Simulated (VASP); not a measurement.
# LuAlB4 (P1) in VASP: a series of runs

LuAlB4 is run at these levels: PBEsol; tasks: single point.

Program: VASP 6.6.1. These are calculated values, not measurements. Logs are shortened: lines on timing, memory, paths and dates and some standing lists are left out, and cuts for length are marked.

## 1. The cell of the first run

The typed cell holds 24 atoms: a = 5.903 Å, b = 5.903 Å, c = 7.008 Å, α = 90.00°, β = 90.00°, γ = 103.74°.

## 2. Single point, PBEsol

The input, INCAR:

```
SYSTEM = LuAlB4
ALGO = Normal
EDIFF = 1E-6
ENCUT = 520
GGA = PS
ISIF = 2
ISMEAR = -1
LASPH = .True.
LCHARG = .False.
LREAL = Auto
LWAVE = .False.
NBANDS = 98
NELM = 100
PREC = Accurate
SIGMA = 0.24
```

The input, KPOINTS:

```
k-points
0
Gamma
  3 3 2
  0 0 0
```

The input, POSCAR:

```
LuAlB4
1.0
    3.6445000000     -4.6430000000      0.0000000000
    3.6445000000      4.6430000000      0.0000000000
    0.0000000000      0.0000000000      7.0080000000
Lu Al B
4 4 16
Direct
    0.7012831198      0.2960278968      0.0193207763
    0.2817139567      0.7053624598     -0.0078481735
    0.7060865010      0.3041480991      0.5136415525
    0.2842284142      0.6936835079      0.5151826484
    0.1793446171      0.1613605551      0.0078053653
    0.8032672714      0.8195067717      0.0151255708
    0.1925877232      0.1687238421      0.5032106164
    0.8312950467      0.8159816717      0.5038384703
    0.6060795689      0.6059934177      0.2563641553
    0.3534586856      0.3803593964      0.2797802511
    0.0620252100      0.3885167025      0.2550799087
    0.9303003839      0.5969598713      0.2400970320
    0.3795771789      0.0582332203      0.2588470320
    0.6067794854      0.9211667350      0.2858732877
    0.9082926465      0.0969206887      0.2577910959
    0.1012912515      0.9206321948      0.2626997717
    0.6224745852      0.6313050828      0.7493436073
    0.3909920203      0.3864260069      0.7724457763
    0.0626045070      0.3733949442      0.7607876712
    0.9264110486      0.6112484383      0.7539526256
    0.3910302824      0.0605542971      0.7586757991
    0.6215113678      0.9444921992      0.7785530822
    0.9081026431      0.0989490786      0.7617722603
    0.0959913204      0.9125969633      0.7672089041
```

Potentials or basis: VASP PAW PBE potentials, release 64 (Lu, Al, B).

The run is started by

```console
cat potpaw_PBE.64/Lu/POTCAR potpaw_PBE.64/Al/POTCAR potpaw_PBE.64/B/POTCAR > POTCAR
mpirun -np 1 vasp_std > vasp.out
```

OUTCAR:

```text
SYSTEM = LuAlB4
   EDIFF = 1E-6
   ENCUT = 520
   GGA = PS
   ISIF = 2
   ISMEAR = -1
   LASPH = .True.
   LREAL = Auto
   NELM = 100
   PREC = Accurate

 ion  position               nearest neighbor table
   1  0.701  0.296  0.019-  12 2.50  15 2.52  23 2.60  22 2.63   9 2.63  11 2.65  18 2.66  13 2.67
                            21 2.72  20 2.74  19 2.75  14 2.85  17 2.85  10 2.88   5 2.99   6 3.00
   2  0.282  0.705  0.992-  24 2.41  21 2.62  18 2.63  22 2.63  19 2.63  20 2.63  16 2.64  12 2.66
                            11 2.72  17 2.75  13 2.76   9 2.82  10 2.88  14 2.89   5 2.90   6 3.00
   3  0.706  0.304  0.514-  23 2.57  20 2.59  15 2.61  17 2.67  19 2.68  21 2.68   9 2.70  12 2.71
                            14 2.72  18 2.72  11 2.73  10 2.77  13 2.77  22 2.77   8 2.94   7 2.95
   4  0.284  0.694  0.515-  10 2.58  24 2.59  16 2.60  14 2.61  20 2.65  19 2.66  17 2.68  11 2.68
                            21 2.71  18 2.73  13 2.76   9 2.76  12 2.80  22 2.86   8 2.93   7 2.98
   5  0.179  0.161  0.008-  24 2.21  16 2.26  13 2.28  18 2.29  21 2.31  23 2.32  19 2.33  15 2.34
                            11 2.39  10 2.39   6 2.62   2 2.90   1 2.99   1 3.11   2 3.13
   6  0.803  0.820  0.015-  22 2.20   9 2.26  12 2.29  17 2.30  15 2.34  14 2.37  23 2.40  20 2.41
                            24 2.42  16 2.44   5 2.62   2 3.00   1 3.00   1 3.01   2 3.06
   7  0.193  0.169  0.503-  10 2.09  16 2.21  13 2.22  21 2.31  15 2.37  24 2.37  19 2.40  11 2.40
                            18 2.42  23 2.44   8 2.60   3 2.95   4 2.98   4 3.02   3 3.16
   8  0.831  0.816  0.504-  14 2.21  17 2.24  20 2.27  16 2.30   9 2.35  15 2.36  24 2.40  12 2.41
                            23 2.43  22 2.50   7 2.60   4 2.93   3 2.94   4 3.14   3 3.14
   9  0.606  0.606  0.256-  10 1.76  14 1.87  12 1.93   6 2.26   8 2.35   1 2.63   3 2.70   4 2.76
                             2 2.82
  10  0.353  0.380  0.280-  11 1.74   9 1.76  13 1.95   7 2.09   5 2.39   4 2.58   3 2.77   1 2.88
                             2 2.88
  11  0.062  0.389  0.255-  12 1.61  10 1.74  15 1.74   5 2.39   7 2.40   1 2.65   4 2.68   2 2.72
                             3 2.73
[... 9 lines left out ...]
                             2 2.64
  17  0.622  0.631  0.749-  18 1.74  20 1.83  22 1.86   8 2.24   6 2.30   3 2.67   4 2.68   2 2.75
                             1 2.85
  18  0.391  0.386  0.772-  17 1.74  19 1.92  21 1.93   5 2.29   7 2.42   2 2.63   1 2.66   3 2.72
                             4 2.73
  19  0.063  0.373  0.761-  23 1.66  20 1.78  18 1.92   5 2.33   7 2.40   2 2.63   4 2.66   3 2.68
                             1 2.75
  20  0.926  0.611  0.754-  19 1.78  24 1.82  17 1.83   8 2.27   6 2.41   3 2.59   2 2.63   4 2.65
                             1 2.74
  21  0.391  0.061  0.759-  22 1.67  24 1.75  18 1.93   5 2.31   7 2.31   2 2.62   3 2.68   4 2.71
                             1 2.72
  22  0.622  0.944  0.779-  21 1.67  23 1.72  17 1.86   6 2.20   8 2.50   1 2.63   2 2.63   3 2.77
                             4 2.86
  23  0.908  0.099  0.762-  19 1.66  22 1.72  24 1.74   5 2.32   6 2.40   8 2.43   7 2.44   3 2.57
                             1 2.60
  24  0.096  0.913  0.767-  23 1.74  21 1.75  20 1.82   5 2.21   7 2.37   8 2.40   2 2.41   6 2.42
                             4 2.59

  LATTYP: Found a base centered orthorhombic cell.
 ALAT       =     7.2890000000
 B/A-ratio  =     1.2739744821
 C/A-ratio  =     0.9614487584

  Lattice vectors:

 A1 = (   3.6445000000,  -4.6430000000,   0.0000000000)
 A2 = (   3.6445000000,   4.6430000000,   0.0000000000)
 A3 = (   0.0000000000,   0.0000000000,   7.0080000000)

Analysis of symmetry for initial positions (statically):
=====================================================================
 Subroutine PRICEL returns:
 Original cell was already a primitive cell.

 Routine SETGRP: Setting up the symmetry group for a
 base centered orthorhombic supercell.

 Subroutine GETGRP returns: Found  1 space group operations
 (whereof  1 operations were pure point group operations)
[... 45 lines left out ...]
   TEBEG  =    0.0;   TEEND  =   0.0 temperature during run
   PSTRESS=    0.0 pullay stress
   NELECT =     160.0000    total number of electrons
   NUPDOWN=      -1.0000    fix difference up-down
   EMIN   =  10.00;   EMAX   =-10.00  energy-range for DOS
   EFERMI =   0.00;   METHOD = LEGACY
   ISMEAR =    -1;   SIGMA  =   0.24  broadening in eV -4-tet -1-fermi 0-gaus
   EFERMI_NEDOS =   21; number of points for ismear=-14 and -15
   IALGO  =     38    algorithm
   IMIX   =      4    mixing-type and parameters
     AMIX     =   0.40;   BMIX     =  1.00
     AMIX_MAG =   1.60;   BMIX_MAG =  1.00
  volume/ion in A,a.u.               =       9.88        66.69
  Fermi-wavevector in a.u.,A,eV,Ry     =   1.435802  2.713273 28.048787  2.061528
  Thomas-Fermi vector in A             =   2.555060
   LORBIT       =      0    0 simple, 1 ext, 2 COOP (PROOUT), +10 PAW based schemes
   GGA     = PS    functional components
   LHFCALC =     F    Hartree Fock is set to
   AEXX    =    0.0000 exact exchange contribution
   IVDW    =     0    specifies the selected vdW correction
   LEPSILON=     F    determine dielectric tensor
   LRPA    =     F    only Hartree local field effects (RPA)
 non-spin polarized calculation
  energy-cutoff  :      520.00
  volume of cell :      237.17
 maximum number of plane-waves:      6408
 NGX is ok and might be reduce to    48
   NGX = 21   NGY = 21   NGZ = 27

 number of electron     160.0000001 magnetization

 Free energy of the ion-electron system (eV)
  ---------------------------------------------------
  ext. energy  EPLUGINS =         0.00000000
  ---------------------------------------------------
  free energy    TOTEN  =      -159.95930788 eV

  energy without entropy =     -159.38702385  energy(sigma->0) =     -159.67316586

 E-fermi :   6.9560     XC(G=0): -12.2556

 val. band max:        6.9474916282   @ k =  -0.3333   0.3333   0.5000
 cond. band min:       7.0369484573   @ k =  -0.3333   0.3333   0.5000
 fundamental gap:      0.0894568291
 Fermi energy:         6.9560469990

 k-point     1 :       0.0000    0.0000    0.0000
  band No.  band energies     occupation
      1     -48.8377      2.00000
      2     -48.8320      2.00000
      3     -48.8164      2.00000
      4     -48.7920      2.00000
      5     -19.8305      2.00000
      6     -19.7795      2.00000
[... 939 lines left out ...]
     91      10.8599      0.00000
     92      10.9427      0.00000
 [bands above 92 left out]

------------------------ aborting loop because EDIFF is reached ----------------------------------------

  FORCE on cell =-STRESS in cart. coord.  units (eV):
  Direction    XX          YY          ZZ          XY          YZ          ZX
  --------------------------------------------------------------------------------------
  -------------------------------------------------------------------------------------
  Total       -3.1140541     -1.4315168     -3.7366634      0.8621412     -1.4292753     -0.1408204
  in kB      -21.0366224     -9.6704417    -25.2425852      5.8240921     -9.6552994     -0.9512957
  external PRESSURE =     -18.6498831 kB  Pullay stress =       0.0000000 kB

 VOLUME and BASIS-vectors are now :
 -----------------------------------------------------------------------------
  energy-cutoff  :      520.00
  volume of cell :      237.17
      direct lattice vectors                 reciprocal lattice vectors
     3.644500000 -4.643000000  0.000000000     0.137193031 -0.107688994  0.000000000
     3.644500000  4.643000000  0.000000000     0.137193031  0.107688994  0.000000000
     0.000000000  0.000000000  7.008000000     0.000000000  0.000000000  0.142694064

 POSITION                                       TOTAL-FORCE (eV/Angst)
 -----------------------------------------------------------------------------------
      3.63470     -1.88160      0.13540        -0.249547      0.410487     -0.652076
      3.59740      1.96700      6.95300        -0.092635     -1.362576      1.608658
      3.68180     -1.86620      3.59960        -0.496556      0.000201     -0.193689
      3.56400      1.90110      3.61040         0.553270     -0.693093     -0.337753
      1.24170     -0.08350      0.05470         0.869219      0.859111      0.225689
      5.91420      0.07540      0.10600         0.110501     -0.467594      0.185766
[... 16 lines left out ...]
      3.67020     -3.75690      5.33850        -0.580797     -0.930679     -0.046652
      3.67580      3.79150      5.37660        -0.782136      0.196214     -0.798344
 -----------------------------------------------------------------------------------
    total drift:                                0.005673      0.001237      0.006081

  FREE ENERGIE OF THE ION-ELECTRON SYSTEM (eV)
  ---------------------------------------------------
  free  energy   TOTEN  =      -159.9593078761 eV

  energy  without entropy=     -159.3870238490  energy(sigma->0) =     -159.67316586
```

Run time: 8.3 min. Hardware: 1 thread of Intel Xeon Platinum 8488C (Sapphire Rapids), shared host; peak memory 0.44 GiB.

Results:

```yaml
Free_energy: -159.9593 eV
Pressure: -1.9 GPa
Largest_force: 3.240 eV/Å
Band_gap_on_the_k_mesh: zero (bands 80 and 81 overlap by 0.48 eV)
```

Forces in eV/Å, atoms in the order of the input:
```
Lu  -0.250  0.410 -0.652
Lu  -0.093 -1.363  1.609
Lu  -0.497  0.000 -0.194
Lu   0.553 -0.693 -0.338
Al   0.869  0.859  0.226
Al   0.111 -0.468  0.186
Al  -0.273  0.821  1.480
Al  -0.264  0.555  0.123
B    0.610  0.344  0.481
B    1.665 -1.516 -1.684
B   -1.100 -1.277  0.190
B    1.624  2.548  1.169
B    0.687 -0.357  0.273
B    1.069  0.205 -1.504
B   -1.028 -0.180  0.307
B   -2.704 -0.257 -0.363
B   -0.513 -0.336  0.863
B   -0.861  0.268 -0.743
B    1.023  0.864 -0.096
B    0.864 -0.213  0.404
B    0.120  1.098  0.233
B   -0.250 -0.579 -1.125
B   -0.581 -0.931 -0.047
B   -0.782  0.196 -0.798
```

Levels at points of the mesh, in eV from the Fermi level:
```tsv
k point	band 77	band 78	band 79	band 80	band 81	band 82	band 83	band 84
(0.00, 0.00, 0.00)	-1.33	-1.18	-0.98	-0.63	0.43	0.88	0.97	1.70
(0.00, 0.00, 0.50)	-1.38	-1.21	-0.55	-0.46	1.42	1.50	1.75	1.84
```

Caveat: the k points lie up to 0.45 Å⁻¹ apart; the PAW data sets were made with another functional, which shifts forces and pressure a little; spin-orbit coupling is left out, which moves the levels of the heavy elements.

## 3. Single point, PBEsol

The input, INCAR:

```
SYSTEM = LuAlB4
ALGO     = Normal         ! electronic algorithm
EDIFF    = 1E-6           ! SCF threshold, eV
ENCUT    = 520            ! plane-wave cutoff, eV
GGA      = PS             ! functional
ISIF     = 2              ! what is computed and relaxed
ISMEAR   = -1             ! smearing method
LASPH    = .True.         ! aspherical terms in the spheres
LCHARG   = .True.         ! write CHGCAR
LELF     = .True.         ! ELF
LREAL    = Auto         
LVHAR    = .True.       
LWAVE    = .False.        ! write WAVECAR
NBANDS   = 98             ! bands
NELM     = 80             ! most SCF steps
PREC     = Accurate       ! precision mode
SIGMA    = 0.24           ! smearing width, eV
```

KPOINTS is that of step 2.

The input, POSCAR:

```
LuAlB4
1.0
    3.6445000000     -4.6430000000      0.0000000000
    3.6445000000      4.6430000000      0.0000000000
    0.0000000000      0.0000000000      7.0080000000
Lu Al B
4 4 16
Direct
    0.7179936697      0.3076339884      0.0253995434
    0.2846336566      0.7031561636     -0.0044092466
    0.7006821431      0.3188815831      0.5133847032
    0.2844235900      0.7042168271      0.5232876712
    0.1760682064      0.1511920488      0.0147545662
    0.7968703959      0.8235988043      0.0047659817
    0.1934159046      0.1798040158      0.5014840183
    0.8060748811      0.8504212089      0.5296803653
    0.6417768941      0.6330756234      0.2661815068
    0.3951671192      0.3976439660      0.2866581050
    0.0303920621      0.3901594539      0.2357734018
    0.9333711498      0.6032182314      0.2365154110
    0.3837552386      0.0834967850      0.2501712329
    0.6174429385      0.9510849803      0.2735445205
    0.9149892827      0.0949160541      0.2450342466
    0.1096034944      0.8855673109      0.2470319635
    0.6134610164      0.6403186516      0.7624714612
    0.3604695435      0.3859702973      0.7479880137
    0.0564556191      0.3878577298      0.7889982877
    0.9098441894      0.6090472909      0.7590039954
    0.3870890159      0.0688034247      0.7748715753
    0.6379422278      0.9649937031      0.7654252283
    0.9140038730      0.1207882796      0.7669520548
    0.0897614360      0.9156714080      0.7784103881
```

Potentials or basis: VASP PAW PBE potentials, release 64 (Lu, Al, B).

The run is started by

```console
cat potpaw_PBE.64/Lu/POTCAR potpaw_PBE.64/Al/POTCAR potpaw_PBE.64/B/POTCAR > POTCAR
mpirun -np 1 vasp_std > vasp.out
```

Run time: 9.2 min. Hardware: 1 thread of Intel Xeon Platinum 8488C (Sapphire Rapids), shared host; peak memory 0.44 GiB.

The run converged. Its results:

* Free energy: -158.0031 eV
* Pressure: 0.8 GPa
* Largest force: 6.113 eV/Å
* Band gap on the k mesh: zero (bands 80 and 81 overlap by 0.38 eV)

Forces in eV/Å, atoms in the order of the input:
```
Lu  -1.846  1.659 -1.502
Lu   0.168 -1.397  1.157
Lu  -0.160 -0.249 -0.135
Lu   0.207 -0.407 -0.872
Al   1.604  1.284  0.129
Al   0.520 -0.618  0.901
Al  -0.744  0.715  0.275
Al   0.233 -1.207 -1.349
B   -1.203  1.113  0.078
B   -0.589  0.139 -2.078
B    0.247 -5.828  1.826
B    2.299  4.165  1.358
B    0.006 -1.681  1.004
B    0.231 -0.745 -0.823
B   -0.783 -0.179  1.133
B    0.636  3.084  0.725
B   -1.141 -0.451 -0.076
B    1.121 -0.408  1.460
B    1.117  0.565 -1.733
B    2.038  0.040  0.555
B    0.248  0.585 -0.978
B   -2.081  1.610  0.384
B   -1.701 -1.824 -0.093
B   -0.426  0.036 -1.345
```

Stress tensor (GPa, compression positive):
```
 0.01 -0.78  0.88
-0.78  1.01 -0.07
 0.88 -0.07  1.35
```

Levels at points of the mesh, in eV from the Fermi level:
| k point | band 77 | band 78 | band 79 | band 80 | band 81 | band 82 | band 83 | band 84 |
| --- | --- | --- | --- | --- | --- | --- | --- | --- |
| (0.00, 0.00, 0.00) | -1.27 | -1.11 | -1.07 | -0.39 | 0.31 | 0.85 | 0.95 | 1.58 |
| (0.00, 0.00, 0.50) | -1.52 | -0.96 | -0.60 | -0.45 | 1.23 | 1.58 | 1.74 | 1.90 |

Caveat: the k points lie up to 0.45 Å⁻¹ apart; the PAW data sets were made with another functional, which shifts forces and pressure a little; spin-orbit coupling is left out, which moves the levels of the heavy elements.

## 4. Single point, PBEsol

The input, INCAR:

```
  ALGO = Normal
  EDIFF = 1E-7
  ENCUT = 520
  GGA = PS
  ISIF = 2
  ISMEAR = -1
  LASPH = T
  LCHARG = F
  LREAL = Auto
  LWAVE = F
  NBANDS = 98
  NELM = 60
  PREC = Accurate
  SIGMA = 0.24
```

The input, KPOINTS:

```
k-points
0
Gamma
  3 3 2
```

The input, POSCAR:

```
LuAlB4
1.0
    3.6445000000     -4.6430000000      0.0000000000
    3.6445000000      4.6430000000      0.0000000000
    0.0000000000      0.0000000000      7.0080000000
Lu Al B
4 4 16
Direct
    0.7003487297      0.2920782150      0.0551512557
    0.3406113133      0.6910528382      0.0553652968
    0.6959973675      0.3109445999      0.5081763699
    0.2641870787      0.7528797343      0.5413242009
    0.1656471665      0.1742622861      0.0261558219
    0.8111772311      0.7870118209      0.0455194064
    0.1582183767      0.1552676982      0.4863584475
    0.7814705521      0.8083497250      0.5343892694
    0.6262977026      0.6418049178      0.3016267123
    0.3920227468      0.3990871448      0.3019834475
    0.0928250305      0.3992863702      0.2328481735
    0.9937387146      0.6309560309      0.2642694064
    0.4158982212      0.0928958521      0.2910530822
    0.6190457346      0.9498663247      0.2837614155
    0.9264904525      0.0633847019      0.2446347032
    0.1566353263      0.9268054749      0.2290667808
    0.5739359998      0.6013966933      0.7706050228
    0.3790244798      0.3336658755      0.7380136986
    0.0880690168      0.4098868070      0.7719748858
    0.9091754864      0.6116092577      0.7851312785
    0.3726748891      0.0443096081      0.7447345890
    0.6109290663      0.9362790555      0.7956192922
    0.9174273251      0.0832037628      0.7635844749
    0.0800490323      0.8757199347      0.7873144977
```

The run is started by

```console
cat potpaw_PBE.64/Lu/POTCAR potpaw_PBE.64/Al/POTCAR potpaw_PBE.64/B/POTCAR > POTCAR
mpirun -np 1 vasp_std > vasp.out
```

It took 9.7 min on 1 thread of Intel Xeon Platinum 8488C (Sapphire Rapids), shared host; peak memory 0.44 GiB.

It converged, with:

- Free energy: -153.3678 eV
- Pressure: 5.9 GPa
- Largest force: 6.261 eV/Å
- Band gap on the k mesh: zero (bands 80 and 81 overlap by 0.40 eV)

Forces on the atoms (eV/Å):
```
Lu   0.704 -0.220 -3.087
Lu  -0.515  1.188 -3.011
Lu   0.837 -1.269  2.384
Lu  -2.031 -5.596 -1.940
Al   1.162 -0.514 -3.455
Al   1.211  0.053 -2.061
Al   1.196  1.876  1.674
Al   1.539 -0.178  1.777
B   -1.310 -0.345 -1.484
B   -0.168 -0.269 -1.546
B   -1.728 -0.939  2.895
B   -0.670  1.871  0.503
B   -0.839  0.669 -0.939
B    1.088 -2.790  0.100
B    1.456  2.354  1.418
B   -3.503  1.397  2.217
B    1.567 -1.936  0.372
B    1.231  3.017  2.130
B   -3.216 -0.903 -0.384
B   -0.245 -1.809 -0.707
B    0.986  0.996  2.656
B   -0.260 -0.584 -1.115
B   -0.307  1.393  0.789
B    1.817  2.540  0.814
```

Stress tensor (GPa, compression positive):
```
3.58 0.85 0.79
0.85 7.05 1.00
0.79 1.00 7.09
```

Levels at points of the mesh, in eV from the Fermi level:
| k point | band 77 | band 78 | band 79 | band 80 | band 81 | band 82 | band 83 | band 84 |
| --- | --- | --- | --- | --- | --- | --- | --- | --- |
| (0.00, 0.00, 0.00) | -1.19 | -0.79 | -0.48 | -0.36 | 0.21 | 0.42 | 0.96 | 1.18 |
| (0.00, 0.00, 0.50) | -1.32 | -0.97 | -0.55 | -0.31 | 0.79 | 1.13 | 1.45 | 1.65 |

Caveat: the k points lie up to 0.45 Å⁻¹ apart; the PAW data sets were made with another functional, which shifts forces and pressure a little; spin-orbit coupling is left out, which moves the levels of the heavy elements.

## 5. Overview

```csv
cell,gap on the mesh (eV),pressure (GPa),largest force (eV/Å)
"as given, atomic positions A",none,-1.9,3.24
"as given, atomic positions B",none,0.8,6.11
"as given, atomic positions C",none,5.9,6.26
```

Alike in all rows: task single point; level PBEsol; potentials or basis VASP PAW PBE potentials, release 64 (Lu, Al, B); no spin polarisation; k mesh 3 × 3 × 2; cutoff (eV) 520; smearing fermi-dirac 0.24 eV.

Caveats: all runs use coarse meshes; the PAW data sets were made with another functional, which shifts forces and pressure a little; spin-orbit coupling is left out, which moves the levels of the heavy elements.

Total energies depend on the potentials used, so only differences within one code and one set of settings carry meaning.
